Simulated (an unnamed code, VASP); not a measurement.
# BAs in two plane-wave programs

Aim: how closely do two programs agree when they are given the same cell, functional and k mesh? The cell is taken from a series of runs on this material, whose earlier steps may have relaxed, scaled, displaced or heated it; both programs get it as it stands.

Method: plane waves, with VASP 6.6.1 beside it; LDA, in the unnamed code.

## (1) Set-up

It takes space group F-43m (No. 216, cubic). Conventional cell: a = 4.731 Å, b = 4.731 Å, c = 4.731 Å, α = 90.00°, β = 90.00°, γ = 90.00°. B has 4 As at 2.05 Å nearest. Nearest to As lie 4 B at 2.05 Å. Farther neighbours are not listed.

Structure file:

```cif
data_structure
_symmetry_space_group_name_H-M 'F-43m'
_symmetry_Int_Tables_number 216
_cell_length_a 4.7309
_cell_length_b 4.7309
_cell_length_c 4.7309
_cell_angle_alpha 90.000
_cell_angle_beta 90.000
_cell_angle_gamma 90.000
_cell_volume 105.89
loop_
_atom_site_label
_atom_site_type_symbol
_atom_site_symmetry_multiplicity
_atom_site_Wyckoff_symbol
_atom_site_fract_x
_atom_site_fract_y
_atom_site_fract_z
_atom_site_occupancy
B1 B 4 a 0.00000 0.00000 0.00000 1
As1 As 4 d 0.25000 0.25000 0.75000 1
```

## (2) the unnamed code: zone-centre phonons, LDA

Unnamed-code runs on norm-conserving files, of PseudoDojo where its log says so.

Second derivatives magnify differences that forces hide, and they need a tight electronic threshold.

Input file input.yaml:

```yaml
crystal:
  lattice:
    - [-2.365459467, 0.0, 2.365459467]
    - [0.0, 2.365459467, 2.365459467]
    - [-2.365459467, 2.365459467, 0.0]
  atoms:
    - { symbol: B, position: [0.0, 0.0, 0.0] }
    - { symbol: As, position: [0.25, 0.25, 0.25] }
kpoints:
  mp_grid: { grid: [8, 8, 8] }
hamiltonian:
  xc: lda
  pseudopotentials: { kind: nc, accuracy: standard }
scf:
  occupations: { method: fixed }
output:
  eigenvalues: true
basis:
  ecutwfc: 1088.455
phonons:
  method: dfpt
  dielectric: true
  rigid_motions: translations
  qmesh: [4, 4, 4]
  temperatures: { t_max: 1000, t_step: 50 }
  qpath:
    path:
      - [[0.0, 0.0, 0.0], [0.0, 0.5, 0.5], [0.0, 0.625, 0.375]]
      - [[-0.375, 0.375, 0.0], [0.0, 0.0, 0.0], [0.0, 0.5, 0.0], [-0.25, 0.5, 0.25], [0.0, 0.5, 0.5]]
    npoints: 12
```

The run is started by

```sh
> dft run input.yaml --threads 4 --pin off --max-ram 8192MiB --backend cpu --events-out ev --progress --plain --runs-dir out
```

Output:

```text
Warning: basis.ecutwfc = 1088.455 eV is below the records' recommended 1088.45545 eV, and the density's cutoff is lower with it unless basis.ecutrho_ratio is high enough to keep the records' density cutoff: compare with a run at a higher cutoff
Warning: phonons: the dynamical matrix that this run interpolates holds no multipole term above the dipole-dipole one, and a site of this crystal is no centre of inversion, so its interpolated transverse optical and acoustic branches and sound speeds can stay off near Gamma, and the density of states and the thermodynamics with them. What a run solves at a wave vector of phonons.qpoints, Gamma apart, where the deck admits one, is free of this, and under fd what a larger phonons.supercell samples
Engine: dft, aarch64-unknown-linux-gnu
Pseudopotentials: kind: nc
Pseudopotential: B, nc, valence charge 3, recommended cutoff 1034.032677 eV (normal), B.nc.paw (PseudoDojo's, or run here from an input of PseudoDojo's; its table is named by hamiltonian.pseudopotentials.accuracy)
Pseudopotential: As, nc, valence charge 15, recommended cutoff 1088.45545 eV (normal), As.nc.paw (PseudoDojo's, or run here from an input of PseudoDojo's; its table is named by hamiltonian.pseudopotentials.accuracy)
Functional definition: SPW92
  exchange = slater_x
  correlation = pw_c
Crystal: 2 atoms, lattice volume = 26.471 Å³
Basis set: ecut = 1088.455 eV, 2109 PW (Γ), exchange–correlation on 72×72×72 points (8 copies of the dense FFT grid, shifted against one another)
Bands: 13, of which v1, the nominal top of the filled ones, is band 9 counted from 1 (8 counted from 0)
Symmetry: 24 space group operations
k-points: 95 of 512 (irreducible under 4 space group operations, time reversal used)
Non-local potential: B, projectors of the file, l = 0: 2, l = 1: 2
Non-local potential: As, projectors of the file, l = 0: 2, l = 1: 2, l = 2: 2
Initial density: superposition of atomic densities (chi_scale 0.1, normalization cell, long waves kept (reshape's long-wave potential 0.00 eV rms))
Initial wavefunctions: pseudopotential atomic-orbital guess
Functional: x = slater, c = lda
SCF iter   1: F=—  HF=-2965.079659 eV  |F-HF|=—  |Δ(HF+E_count)|=         —  Δρ=8.34e-2  dr2=2.40e0  ethr=3.10e-3  ⟨swp⟩=4.3  Hψ=6384  notcnv=0  defer=163
preconditioner: auto → none  [insulator: Δε(μ)=1.828 eV  Ē_g=12.659 eV  n_scr=8 (ndim 8)  ℏωp=20.4 eV  f_vac=0.000  ε∞_Penn≈3.6]
SCF iter   2: F=—  HF=-2964.328735 eV  |F-HF|=—  |Δ(HF+E_count)|=   7.51e-1  Δρ=2.65e-2  dr2=1.62e-1  ethr=3.10e-3  ⟨swp⟩=3.0  Hψ=2771  notcnv=0  defer=159
SCF iter   3: F=—  HF=-2964.285037 eV  |F-HF|=—  |Δ(HF+E_count)|=   4.37e-2  Δρ=1.11e-2  dr2=2.04e-2  ethr=8.99e-4  ⟨swp⟩=2.5  Hψ=1759  notcnv=0  defer=183
SCF iter   4: F=—  HF=-2964.280423 eV  |F-HF|=—  |Δ(HF+E_count)|=   4.61e-3  Δρ=3.21e-3  dr2=1.72e-3  ethr=1.13e-4  ⟨swp⟩=2.0  Hψ=1470  notcnv=0  defer=179
SCF iter   5: F=—  HF=-2964.280085 eV  |F-HF|=—  |Δ(HF+E_count)|=   3.38e-4  Δρ=3.74e-4  dr2=1.96e-5  ethr=9.53e-6  ⟨swp⟩=2.9  Hψ=1853  notcnv=0  defer=179
SCF iter   6: F=—  HF=-2964.280092 eV  |F-HF|=—  |Δ(HF+E_count)|=   6.68e-6  Δρ=5.56e-5  dr2=4.44e-7  ethr=1.09e-7  ⟨swp⟩=2.0  Hψ=2028  notcnv=0  defer=148
SCF iter   7: F=—  HF=-2964.280089 eV  |F-HF|=—  |Δ(HF+E_count)|=   3.21e-6  Δρ=1.04e-5  dr2=1.50e-8  ethr=2.47e-9  ⟨swp⟩=2.4  Hψ=1862  notcnv=0  defer=88
SCF iter   8: F=—  HF=-2964.280089 eV  |F-HF|=—  |Δ(HF+E_count)|=   5.51e-9  Δρ=1.35e-6  dr2=1.20e-10  ethr=8.33e-11  ⟨swp⟩=2.2  Hψ=1931  notcnv=0  defer=88
SCF iter   9: F=-2964.280089 eV  HF=-2964.280089 eV  |F-HF|=1.82e-12  |Δ(HF+E_count)|=  2.18e-11  Δρ=1.66e-7  dr2=2.56e-12  ethr=1.00e-12  ⟨swp⟩=8.9  Hψ=7241  notcnv=0
SCF 1 converged in 9 iterations: F = -2964.280089 eV  dr2 = 2.56e-12
NSCF: frozen V_eff on 11 k-points
DFPT response loops at Γ: preconditioner auto → none (the input reference at scf.mixing.eps_inf says where Resta's filter doesn't serve); β = 0.50; Broyden in place of MSR1
── the response to a field inside a basis, on 8×8×8 k-points: an SCF that follows is theirs, and a resumed run solves both again ──
Bands: 10, of which v1, the nominal top of the filled ones, is band 9 counted from 1 (8 counted from 0)
k-points: 60 of 512 (irreducible under 6 space group operations, time reversal used)
Initial density: handed on by an earlier stage of this run
Initial wavefunctions: pseudopotential atomic-orbital guess (no wavefunctions were taken with the density)
Eigensolver: Dense (60 Hₖ)
SCF iter   1: F=—  HF=-2964.279151 eV  |F-HF|=—  |Δ(HF+E_count)|=         —  Δρ=1.79e-4  dr2=2.45e-6  ethr=1.00e-1
preconditioner: auto → none  [insulator: Δε(μ)=1.452 eV  Ē_g=9.808 eV  n_scr=8 (ndim 8)  ℏωp=20.4 eV  f_vac=0.000  ε∞_Penn≈5.3]
SCF iter   2: F=—  HF=-2964.279151 eV  |F-HF|=—  |Δ(HF+E_count)|=   2.89e-7  Δρ=8.46e-5  dr2=3.52e-7  ethr=1.36e-8
SCF iter   3: F=-2964.279151 eV  HF=-2964.279151 eV  |F-HF|=1.15e-8  |Δ(HF+E_count)|=   6.17e-8  Δρ=2.33e-5  dr2=3.94e-8  ethr=1.96e-9
SCF 1 converged in 3 iterations: F = -2964.279151 eV  dr2 = 3.94e-8
DFPT response loops at Γ: mixed as the last ones told, above
[...]
SCF converged after 9 iterations
Free energy (F): -2964.280089 eV
Harris-Foulkes:  -2964.280089 eV  (|F-HF|=1.82e-12)
Internal energy: -2964.280089 eV  (E = F + TS)
E sigma→0 (E₀):  -2964.280089 eV
Fermi energy:    11.534968 eV
--- Per-component energies (eV) ---
  E_band       = -205.761004
  E_kinetic    = 2127.973999
  E_local      = -2115.816507  (includes V_loc(G=0)·N_el)
  E_nonlocal   = -1384.106281
  E_hartree    = 820.821091
  E_xc         = -670.567646
  E_vxc        = -475.454425  (∫ρ·V_xc dr)
  E_ewald      = -1742.584744
  E_smearing   = -0.000000  (= −TS)
  E_closure    = -0.000000  (closes the sum)
  Σ components = -2964.280089   (vs F -2964.280089, Δ=0.00e0)
--- Band table (eV; the first three rows and the last of 95) ---
  k-point 0: bands = [... 5 lower, -4.1237, 11.5350, 11.5350, 11.5350, 14.8376, 14.8376, 14.8376, 16.5592]
  k-point 1: bands = [... 5 lower, -3.8620, 9.5506, 11.0840, 11.0840, 15.0111, 15.4296, 15.4296, 17.7546]
  k-point 2: bands = [... 5 lower, -3.0990, 6.5221, 10.3568, 10.3568, 14.7314, 16.2390, 16.2390, 19.5654]
  k-point 94: bands = [... 5 lower, 0.1410, 2.9578, 7.3449, 7.3449, 12.8607, 12.9473, 23.0710, 23.0710]
--- Phonons (Γ-DFPT): 2 representative perturbations + reference, on 95 of 512 k-points (Σ response iterations 6) ---
  k mesh reduced under 4 symmetry operations, with k and −k counted as one. Each operation leaves every solved perturbation unchanged. A smaller set is not considered because the run solves the response to a homogeneous field
  ASR residual: 1.456e-4 → 0.000e0 eV/Å²; symmetrization residual: 2.186e-5 eV/Å²
  ASR residual per site (eV/Å²): 1.28e-5 1.46e-4
  Γ frequencies (cm⁻¹): 0.00 0.00 0.00 701.29 701.29 701.29
  ε∞ (high-frequency dielectric tensor):
        9.599666    -0.000000     0.000000
       -0.000000     9.599666    -0.000000
        0.000000    -0.000000     9.599666
  ε⁰ (static dielectric tensor: ions relaxed, cell fixed):
        9.716362    -0.000000     0.000000
       -0.000000     9.716362     0.000000
        0.000000     0.000000     9.716362
  ε⁰ − ε∞ (ionic part):
        0.116696     0.000000    -0.000000
        0.000000     0.116696     0.000000
       -0.000000     0.000000     0.116696
  softest optical mode at Γ: 701.29 cm⁻¹; the repairs (sum rule, projections) moved no ω² at Γ by more than (1.96 cm⁻¹)²
  Born effective charges Z* (e; rows j = field, columns β = displacement):
    site 0:
        -0.54007    0.00000    0.00000
        -0.00000   -0.54007    0.00000
         0.00000   -0.00000   -0.54007
    site 1:
         0.54007   -0.00000   -0.00000
         0.00000    0.54007   -0.00000
        -0.00000    0.00000    0.54007
  Z* charge neutrality: 1.115e-3 e pre-enforcement
  solved inside a basis spanned on kpoints, on 8×8×8 k-points, its susceptibility summed on 12×12×12: ε∞ is read to err by 3.2e-2, Z* by 1.6e-2 e (field_mesh: kpoints solves on kpoints); Z* is corrected for what the basis lacks
  optical modes at Γ without the LO–TO term, one row a degenerate level:
      ω (cm⁻¹)  modes    IR ((D/Å)²/amu)
        701.29      3             2.1369
  optical modes at Γ + LO–TO along q̂ = [1.0000, 0.0000, 0.0000]:
      ω (cm⁻¹)  modes    IR ((D/Å)²/amu)
        701.29      2             1.4246
        705.54      1             0.7123
  optical modes at Γ + LO–TO along q̂ = [0.0000, 1.0000, 0.0000]:
      ω (cm⁻¹)  modes    IR ((D/Å)²/amu)
        701.29      2             1.4246
        705.54      1             0.7123
  optical modes at Γ + LO–TO along q̂ = [0.0000, 0.0000, 1.0000]:
      ω (cm⁻¹)  modes    IR ((D/Å)²/amu)
        701.29      2             1.4246
        705.54      1             0.7123
--- Phonons (arbitrary-q DFPT): 8 irreducible q on the 4×4×4 mesh ---
  q = [0.0000, 0.0000, 0.0000] (star 1, of the zone-centre solve; hermiticity 2.56e-6, symmetrization 1.25e-15): -0.00 0.00 0.00 701.29 701.29 701.29
  q = [0.0000, 0.0000, 0.2500] (star 8, 2 solved perturbations on 288 of 512 k-point pairs; hermiticity 1.98e-6, symmetrization 1.59e-8): 112.15 112.15 223.05 685.08 685.08 709.61
  q = [0.0000, 0.0000, -0.5000] (star 4, 2 solved perturbations on 150 of 512 k-point pairs; hermiticity 3.75e-5, symmetrization 1.00e-5): 138.95 138.95 312.97 678.47 678.47 713.62
  q = [0.0000, 0.2500, 0.2500] (star 6, 4 solved perturbations in 528 linear systems a pass and spin channel, the states on 164 of 512 k-point pairs; hermiticity 1.54e-6, symmetrization 1.68e-7): 151.17 151.17 231.11 664.24 664.24 723.02
  q = [0.0000, 0.2500, -0.5000] (star 24, 4 solved perturbations in 1600 linear systems a pass and spin channel, the states on 512 of 512 k-point pairs; hermiticity 1.42e-6, symmetrization 1.90e-7): 176.39 226.01 284.59 644.91 653.95 721.30
  q = [0.0000, 0.2500, -0.2500] (star 12, 4 solved perturbations in 904 linear systems a pass and spin channel, the states on 288 of 512 k-point pairs; hermiticity 2.59e-5, symmetrization 1.29e-5): 163.16 221.98 259.27 652.67 662.99 712.49
  q = [0.0000, -0.5000, -0.5000] (star 3, 4 solved perturbations in 308 linear systems a pass and spin channel, the states on 95 of 512 k-point pairs; hermiticity 1.35e-6, symmetrization 2.70e-8): 192.65 192.65 321.83 641.84 641.84 741.74
  q = [0.2500, -0.5000, -0.2500] (star 6, 4 solved perturbations in 502 linear systems a pass and spin channel, the states on 164 of 512 k-point pairs; hermiticity 6.78e-5, symmetrization 3.39e-5): 225.61 258.53 267.12 631.31 643.02 718.67
  sum rule: each row above includes the acoustic sum rule's correction from the zone centre's row sums; it moved no ω² by more than (0.73 cm⁻¹)²
  mesh force constants: q→R imaginary residual 1.40e-18; ASR residual 1.456e-4 → 0.000e0 eV/Å²; symmetrization residual 4.441e-15 eV/Å²
  interpolated dispersion: 75 rows × 6 modes
  density of states and harmonic sums: on the 24×24×24 q-mesh, interpolated from the force constants of a 4×4×4 supercell (with the dipole–dipole term)
  largest difference from the sums on the solved wave vectors: F 9.20e-3 eV, S 1.32e-5 and C_V 4.02e-6 eV/K
  zero-point energy: 0.165035 eV/cell   skipped modes (ω ≤ 0): 3   left out of the sums: 3.62e-5 of the cell's modes: C_V's classical limit lies that fraction below 3 k_B per atom; for a crystal, a wire or a layer, F and S can be off by more, and a phonons.interpolated_qmesh denser along its periods is the remedy for the sampling
```

Run time: 2.3 min. Hardware: 4 threads of Arm Neoverse V1, shared host; peak memory 1.5 GiB.

Reading the cycles: dr2 is the Hartree energy of the density residual (eV), the measure of convergence; HF is the Harris–Foulkes estimate of the energy, which meets the free energy F at convergence.

(Continued in part 2 of 3.)

[Lines on the potential files, build, host, timing and source positions are cut from VASP's logs without a mark.]

[Logs are printed without paths, hosts, clocks, repeated set-up lines and the standing remarks that a program may print on its own settings, such as how far it seeks lower states.]

[Hosts, paths, dates, database ids (printed as entryN), source tags and the programs' standing remarks are cut or masked in the printed files.]

[VASP runs that did not converge can be left out without a line of their own.]
